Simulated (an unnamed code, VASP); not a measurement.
## ZnS: VASP beside the unnamed code

Aim: how closely do two programs agree when they are given the same cell, functional and k mesh? The cell is taken from a series of runs on this material, whose earlier steps may have relaxed, scaled, displaced or heated it; both programs get it as it stands.

Main program and level: unnamed code; plane waves, with VASP 6.6.1 beside it; PBE.

**1. Starting point**

The structure is trigonal, space group R3m (No. 160). The conventional cell has a = 3.734 Å, b = 3.734 Å, c = 9.604 Å, α = 90.00°, β = 90.00°, γ = 120.00°. Nearest to S lie 4 Zn at 2.32 to 2.34 Å. Zn has 4 S at 2.32 to 2.34 Å nearest. Farther neighbours and most contacts between anions are not listed.

**2. The unnamed code: zone-centre phonons, PBE, pair 1**

The unnamed code runs on its PAW soft_1 files.

Second derivatives magnify differences that forces hide, and they need a tight electronic threshold.

input.yaml reads:

```yaml
crystal:
  lattice:
    - [0.0882639682, 2.7284399009, 2.7284399009]
    - [2.7284399009, 0.0882639682, 2.7284399009]
    - [2.7284399009, 2.7284399009, 0.0882639682]
  atoms:
    - { symbol: S, position: [-0.00297259, -0.00297259, -0.00297259] }
    - { symbol: Zn, position: [0.75297259, 0.75297259, 0.75297259] }
kpoints:
  mp_grid: { grid: [12, 12, 12] }
hamiltonian:
  xc: pbe
  pseudopotentials: { kind: paw, paw: { folder: soft_1 } }
scf:
  occupations: { method: fixed }
output:
  eigenvalues: true
phonons:
  method: dfpt
  dielectric: true
  rigid_motions: translations
```

Command:

```bash
$ dft run input.yaml --threads 4 --pin off --max-ram 10240MiB --backend cpu --events-out ev --progress --plain --runs-dir out
```

Numbers of over 12 decimals in the logs are rounded to 6 here.

The program printed:

```text
Engine: dft, aarch64-unknown-linux-gnu
Pseudopotentials: kind: paw
Pseudopotential: S, paw, valence charge 6, recommended cutoff 420 eV (normal), soft_1/S.paw
Pseudopotential: Zn, paw, valence charge 12, recommended cutoff 420 eV (normal), soft_1/Zn.paw
Functional definition: PBE
  parameter kappa = 0.804
  parameter beta = 0.066725
  exchange = pbe_x(kappa = kappa, mu = beta*pi^2/3)
  correlation = pbe_c(beta = beta)
Crystal: 2 atoms, lattice volume = 38.653 Å³
Basis set: ecut = 420 eV, 749 PW (Γ), exchange–correlation on 54×54×54 points (8 copies of the dense FFT grid, shifted against one another)
Bands: 13, of which v1, the nominal top of the filled ones, is band 9 counted from 1 (8 counted from 0)
Symmetry: 6 space group operations
k-points: 476 of 1728 (irreducible under 2 space group operations, time reversal used)
Non-local potential: S, projectors of the file, l = 0: 2, l = 1: 2, l = 2: 1
Non-local potential: Zn, projectors of the file, l = 0: 2, l = 1: 2, l = 2: 3, l = 3: 1
PAW form: soft (Blöchl's): semilocal exchange-correlation on the pseudo side does not see the compensation charge
PAW one-centre angular grid: S, 110 points (default); XC on 64 Gauss nodes
PAW one-centre angular grid: Zn, 590 points (default); XC on 64 Gauss nodes
Initial density: superposition of atomic densities (chi_scale 0.1, normalization cell, long waves kept (reshape's long-wave potential 0.00 eV rms))
Initial wavefunctions: pseudopotential atomic-orbital guess
Functional: x = pbe(κ = 0.804, μ = 0.219515), c = pbe(β = 0.066725)
SCF iter   1: F=—  HF=-4222.797536 eV  |F-HF|=—  |Δ(HF+E_count)|=         —  Δρ=4.14e-2  dr2=4.14e-1  ethr=3.10e-3  ⟨swp⟩=5.1  Hψ=37193  notcnv=0  defer=924
preconditioner: auto → none  [insulator: Δε(μ)=2.264 eV  Ē_g=12.634 eV  n_scr=14 (ndim 8)  ℏωp=25.3 eV  f_vac=0.000  ε∞_Penn≈5.0]
SCF iter   2: F=—  HF=-4222.711869 eV  |F-HF|=—  |Δ(HF+E_count)|=   8.57e-2  Δρ=1.46e-2  dr2=4.54e-2  ethr=2.30e-3  ⟨swp⟩=2.0  Hψ=14682  notcnv=0  defer=931
SCF iter   3: F=—  HF=-4222.704830 eV  |F-HF|=—  |Δ(HF+E_count)|=   7.04e-3  Δρ=1.06e-2  dr2=2.11e-2  ethr=2.52e-4  ⟨swp⟩=2.0  Hψ=10955  notcnv=0  defer=945
SCF iter   4: F=—  HF=-4222.701242 eV  |F-HF|=—  |Δ(HF+E_count)|=   3.59e-3  Δρ=2.55e-3  dr2=1.75e-3  ethr=1.17e-4  ⟨swp⟩=2.0  Hψ=14759  notcnv=0  defer=949
SCF iter   5: F=—  HF=-4222.701185 eV  |F-HF|=—  |Δ(HF+E_count)|=   5.75e-5  Δρ=6.43e-4  dr2=9.04e-5  ethr=9.70e-6  ⟨swp⟩=2.2  Hψ=10461  notcnv=0  defer=949
SCF iter   6: F=—  HF=-4222.701222 eV  |F-HF|=—  |Δ(HF+E_count)|=   3.73e-5  Δρ=1.16e-4  dr2=2.61e-6  ethr=5.02e-7  ⟨swp⟩=2.7  Hψ=10822  notcnv=0  defer=546
SCF iter   7: F=—  HF=-4222.701222 eV  |F-HF|=—  |Δ(HF+E_count)|=   5.13e-8  Δρ=1.74e-5  dr2=6.86e-8  ethr=1.45e-8  ⟨swp⟩=2.1  Hψ=9757  notcnv=0
SCF iter   8: F=—  HF=-4222.701222 eV  |F-HF|=—  |Δ(HF+E_count)|=   8.81e-8  Δρ=3.39e-6  dr2=3.47e-9  ethr=3.81e-10  ⟨swp⟩=2.0  Hψ=10055  notcnv=0
SCF iter   9: F=-4222.701222 eV  HF=-4222.701222 eV  |F-HF|=2.00e-11  |Δ(HF+E_count)|=  5.86e-10  Δρ=3.54e-7  dr2=4.02e-11  ethr=1.00e-12  ⟨swp⟩=7.4  Hψ=49189  notcnv=0
SCF 1 converged in 9 iterations: F = -4222.701222 eV  dr2 = 4.02e-11
  greatest PAW one-centre occupation: 0.983 electrons in one spin orbital (limit 2), on the Zn atom at site 1 (counted from 0), in its partial waves of l = 2
NSCF: frozen V_eff on 5 k-points
DFPT response loops at Γ: preconditioner auto → none (the input reference at scf.mixing.eps_inf says where Resta's filter doesn't serve); β = 0.50; Broyden in place of MSR1
── the response to a field inside a basis, on 12×12×12 k-points: an SCF that follows is theirs, and a resumed run solves both again ──
Bands: 10, of which v1, the nominal top of the filled ones, is band 9 counted from 1 (8 counted from 0)
k-points: 182 of 1728 (time reversal used)
Initial density: handed on by an earlier stage of this run
Initial wavefunctions: pseudopotential atomic-orbital guess (no wavefunctions were taken with the density)
Eigensolver: Dense (182 Hₖ)
SCF iter   1: F=—  HF=-4222.701509 eV  |F-HF|=—  |Δ(HF+E_count)|=         —  Δρ=3.74e-4  dr2=1.93e-5  ethr=1.00e-1
preconditioner: auto → none  [insulator: Δε(μ)=2.214 eV  Ē_g=9.940 eV  n_scr=14 (ndim 8)  ℏωp=25.3 eV  f_vac=0.023  ε∞_Penn≈7.5]
SCF iter   2: F=—  HF=-4222.701505 eV  |F-HF|=—  |Δ(HF+E_count)|=   3.87e-6  Δρ=4.18e-4  dr2=2.90e-5  ethr=1.07e-7
SCF iter   3: F=—  HF=-4222.701521 eV  |F-HF|=—  |Δ(HF+E_count)|=   1.63e-5  Δρ=3.94e-4  dr2=3.51e-5  ethr=1.07e-7
SCF iter   4: F=-4222.701504 eV  HF=-4222.701504 eV  |F-HF|=1.43e-8  |Δ(HF+E_count)|=   1.71e-5  Δρ=1.74e-5  dr2=5.61e-8  ethr=1.07e-7
SCF 1 converged in 4 iterations: F = -4222.701504 eV  dr2 = 5.61e-8
DFPT response loops at Γ: mixed as the last ones told, above
SCF converged after 9 iterations
Free energy (F): -4222.701222 eV
Harris-Foulkes:  -4222.701222 eV  (|F-HF|=2.00e-11)
Internal energy: -4222.701222 eV  (E = F + TS)
E sigma→0 (E₀):  -4222.701222 eV
Fermi energy:    6.137040 eV
--- Per-component energies (eV) ---
  E_band       = 8.406374
  E_kinetic    = 253.916383
  E_local      = -2253.696008  (includes V_loc(G=0)·N_el)
  E_nonlocal   = 854.642724
  E_hartree    = 858.780380
  E_xc         = -167.664993
  E_vxc        = -134.150246  (∫ρ·V_xc dr)
  E_paw        = -2506.414555  (= ΣΔE_a)
  E_vpaw       = -429.866826  (= ΣTr[D̂ρ^β])
  E_aug_tail   = -0.000260  (compensation charges beyond the density's cutoff)
  E_ewald      = -1262.264893
  E_smearing   = -0.000000  (= −TS)
  E_closure    = -0.000000  (closes the sum)
  Σ components = -4222.701222   (vs F -4222.701222, Δ=0.00e0)
--- Band table (eV; the first three rows and the last of 476) ---
  k-point 0: bands = [... 5 lower, 0.1426, 5.8397, 6.1370, 6.1370, 8.1775, 12.0457, 12.6252, 12.6252]
  k-point 1: bands = [... 5 lower, 0.1421, 5.4897, 5.8256, 6.0636, 8.6239, 12.2007, 12.5212, 12.7412]
  k-point 2: bands = [... 5 lower, 0.1428, 4.4025, 5.6185, 5.8745, 9.2263, 12.4408, 12.6503, 12.9901]
  k-point 475: bands = [... 5 lower, 0.2746, 0.5207, 5.3175, 5.3175, 9.7783, 13.2209, 13.2209, 14.8246]
--- Phonons (Γ-DFPT): 2 representative perturbations + reference, on 476 of 1728 k-points (Σ response iterations 6) ---
  k mesh reduced under 2 symmetry operations, with k and −k counted as one. Each operation leaves every solved perturbation unchanged. A smaller set is not considered because the run solves the response to a homogeneous field
  ASR residual: 1.558e-4 → 0.000e0 eV/Å²; symmetrization residual: 3.360e-6 eV/Å²
  ASR residual per site (eV/Å²): 9.01e-5 1.56e-4
  Γ frequencies (cm⁻¹): 0.00 0.00 0.00 275.13 281.14 281.14
  ε∞ (high-frequency dielectric tensor):
        5.945815     0.097113     0.097113
        0.097113     5.945815     0.097113
        0.097113     0.097113     5.945815
  ε⁰ (static dielectric tensor: ions relaxed, cell fixed):
        8.889143     0.268515     0.268515
        0.268515     8.889143     0.268515
        0.268515     0.268515     8.889143
  ε⁰ − ε∞ (ionic part):
        2.943328     0.171402     0.171402
        0.171402     2.943328     0.171402
        0.171402     0.171402     2.943328
  softest optical mode at Γ: 275.13 cm⁻¹; the repairs (sum rule, projections) moved no ω² at Γ by more than (0.98 cm⁻¹)²
  Born effective charges Z* (e; rows j = field, columns β = displacement):
    site 0:
        -1.96615   -0.04203   -0.04203
        -0.04203   -1.96615   -0.04203
        -0.04203   -0.04203   -1.96615
    site 1:
         1.96615    0.04203    0.04203
         0.04203    1.96615    0.04203
         0.04203    0.04203    1.96615
  Z* charge neutrality: 3.788e-4 e pre-enforcement
  solved inside a basis spanned on kpoints, on 12×12×12 k-points, its susceptibility summed on 16×16×16: ε∞ is read to err by 1.6e-2, Z* by 1.3e-2 e (field_mesh: kpoints solves on kpoints); Z* is corrected for what the basis lacks
  optical modes at Γ without the LO–TO term, one row a degenerate level:
      ω (cm⁻¹)  modes    IR ((D/Å)²/amu)
        275.13      1             4.5080
        281.14      2             7.9412
  optical modes at Γ + LO–TO along q̂ = [1.0000, 0.0000, 0.0000]:
      ω (cm⁻¹)  modes    IR ((D/Å)²/amu)
        277.21      1             4.3342
        281.14      1             3.9706
        341.19      1             4.1445
  optical modes at Γ + LO–TO along q̂ = [0.0000, 1.0000, 0.0000]:
      ω (cm⁻¹)  modes    IR ((D/Å)²/amu)
        277.21      1             4.3342
        281.14      1             3.9706
        341.19      1             4.1445
  optical modes at Γ + LO–TO along q̂ = [0.0000, 0.0000, 1.0000]:
      ω (cm⁻¹)  modes    IR ((D/Å)²/amu)
        277.21      1             4.3342
        281.14      1             3.9706
        341.19      1             4.1445
```

Elapsed: 48 s, on 4 threads of Arm Neoverse V1, shared host; peak memory 1.1 GiB.

(Continued in part 2 of 3.)

[Lines on the potential files, build, host, timing and source positions are cut from VASP's logs without a mark.]

[Logs are printed without paths, hosts, clocks, repeated set-up lines and the standing remarks that a program may print on its own settings, such as how far it seeks lower states.]

[Hosts, paths, dates, database ids (printed as entryN), source tags and the programs' standing remarks are cut or masked in the printed files.]

[VASP runs that did not converge can be left out without a line of their own.]
